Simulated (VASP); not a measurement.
# As, local potentials: which settings are enough?

As, R-3m (no. 166), 2 atoms in the cell. PBE, local potentials; PAW potentials As (PBE set). VASP 6.6.1.

Wanted: top filled level over the potential at the emptiest point within 0.02 eV; mean exchange-correlation potential within 0.02 eV.

POSCAR:
```
As
1.0
    1.8807968987      1.0858785957      3.5140619945
   -1.8807968987      1.0858785957      3.5140619945
    0.0000000000     -2.1717571915      3.5140619945
As
2
Direct
    0.2260000000      0.2260000000      0.2260000000
    0.7740000000      0.7740000000      0.7740000000
```

The series start from Cutoff ENCUT (eV): 500; k mesh: 7 × 7 × 7; PREC: Accurate; ADDGRID: default. Each series keeps the choices made before it, and each single choice may use up half of a tolerance.

## Cutoff ENCUT (eV)

| Cutoff ENCUT (eV) | Top filled level over the potential at the emptiest point (eV) | Mean exchange-correlation potential (eV) | Time (s) |
|---|---|---|---|
| 300 | -3.259 | -9.966 | 4.0 |
| 400 | -3.264 | -9.966 | 6.3 |
| 500 | -3.263 | -9.966 | 7.5 |
| 700 (reference) | -3.264 | -9.966 | 11 |

Chosen: 300, the loosest value from which every tighter one stays within half of the tolerance.

## k mesh

| k mesh | Top filled level over the potential at the emptiest point (eV) | Mean exchange-correlation potential (eV) | Time (s) |
|---|---|---|---|
| 3 × 3 × 3 | -3.990 | -9.967 | 2.7 |
| 5 × 5 × 5 | -3.169 | -9.971 | 3.2 |
| 7 × 7 × 7 | -3.259 | -9.966 | 4.0 |
| 9 × 9 × 9 | -3.277 | -9.964 | 5.4 |
| 12 × 12 × 12 (reference) | -3.252 | -9.963 | 9.7 |

Chosen: 12 × 12 × 12; the next looser run is off by more than half of the tolerance, so convergence isn't shown beyond this value.

## PREC

| PREC | Top filled level over the potential at the emptiest point (eV) | Mean exchange-correlation potential (eV) | Time (s) |
|---|---|---|---|
| Accurate | -3.252 | -9.963 | 9.7 |
| Normal | -3.259 | -9.963 | 7.6 |
| Single | -3.270 | -9.963 | 8.5 |

Chosen: Accurate; no other choice that stays within half of the tolerance saves 30 % of the time.

## ADDGRID

| ADDGRID | Top filled level over the potential at the emptiest point (eV) | Mean exchange-correlation potential (eV) | Time (s) |
|---|---|---|---|
| default | -3.252 | -9.963 | 9.7 |
| yes | -3.252 | -9.963 | 12 |

Chosen: default.

## All choices together

| Input | Top filled level over the potential at the emptiest point (eV) | Mean exchange-correlation potential (eV) | Time (s) |
|---|---|---|---|
| program defaults, k points 0.5 per Å apart (naive) | -3.184 | -9.972 | 1.6 |
| chosen settings | -3.252 | -9.963 | 9.7 |
| reference settings throughout | -3.258 | -9.963 | 32 |

The chosen settings stay within the tolerance of the reference run, but the reference itself isn't shown to be converged in: k mesh.

## The input

INCAR.step1:
```
SYSTEM = As
ALGO = Normal ; EDIFF = 1E-6
ENCUT = 300 ; GGA = PE
ISMEAR = 0 ; KPAR = 2
LASPH = .True. ; LCHARG = .False.
LREAL = .False. ; LVHAR = .True.
LWAVE = .True. ; NBANDS = 12
NELM = 120 ; PREC = Accurate
SIGMA = 0.05
```

INCAR.step2, as INCAR.step1 but for:
```
- LVHAR = .True.
- LWAVE = .True.
+ ISTART = 1
+ LVTOT = .True.
+ LWAVE = .False.
```

KPOINTS:
```
Automatic mesh
0
Gamma
  12 12 12
  0 0 0
```

Commands (each step's output is kept before the next begins):
```
cat potpaw_PBE.64/As/POTCAR > POTCAR
cp INCAR.step1 INCAR
mpirun -np 2 vasp_std > vasp.out
mv LOCPOT LOCPOT.hartree
cp INCAR.step2 INCAR
mpirun -np 2 vasp_std > vasp.out
mv LOCPOT LOCPOT.total
```

Limits: the top filled level is a Fermi level here, which hangs on k mesh and smearing in either direction.

The chosen input took VASP 6.6.1 9.7 s on 2 cores (Intel Xeon 6975P-C (Granite Rapids)), a shared host.

## An input that fails: LVHAR left on beside LVTOT in the second step, whose file then holds the electrostatic part alone

It runs to its end, but against the starting run it is off by 0.000 eV in the top filled level over the potential at the emptiest point, 9.966 eV in the mean exchange-correlation potential.

Changed tags against the starting input:
```
(step 2)
+ LVHAR = True
```
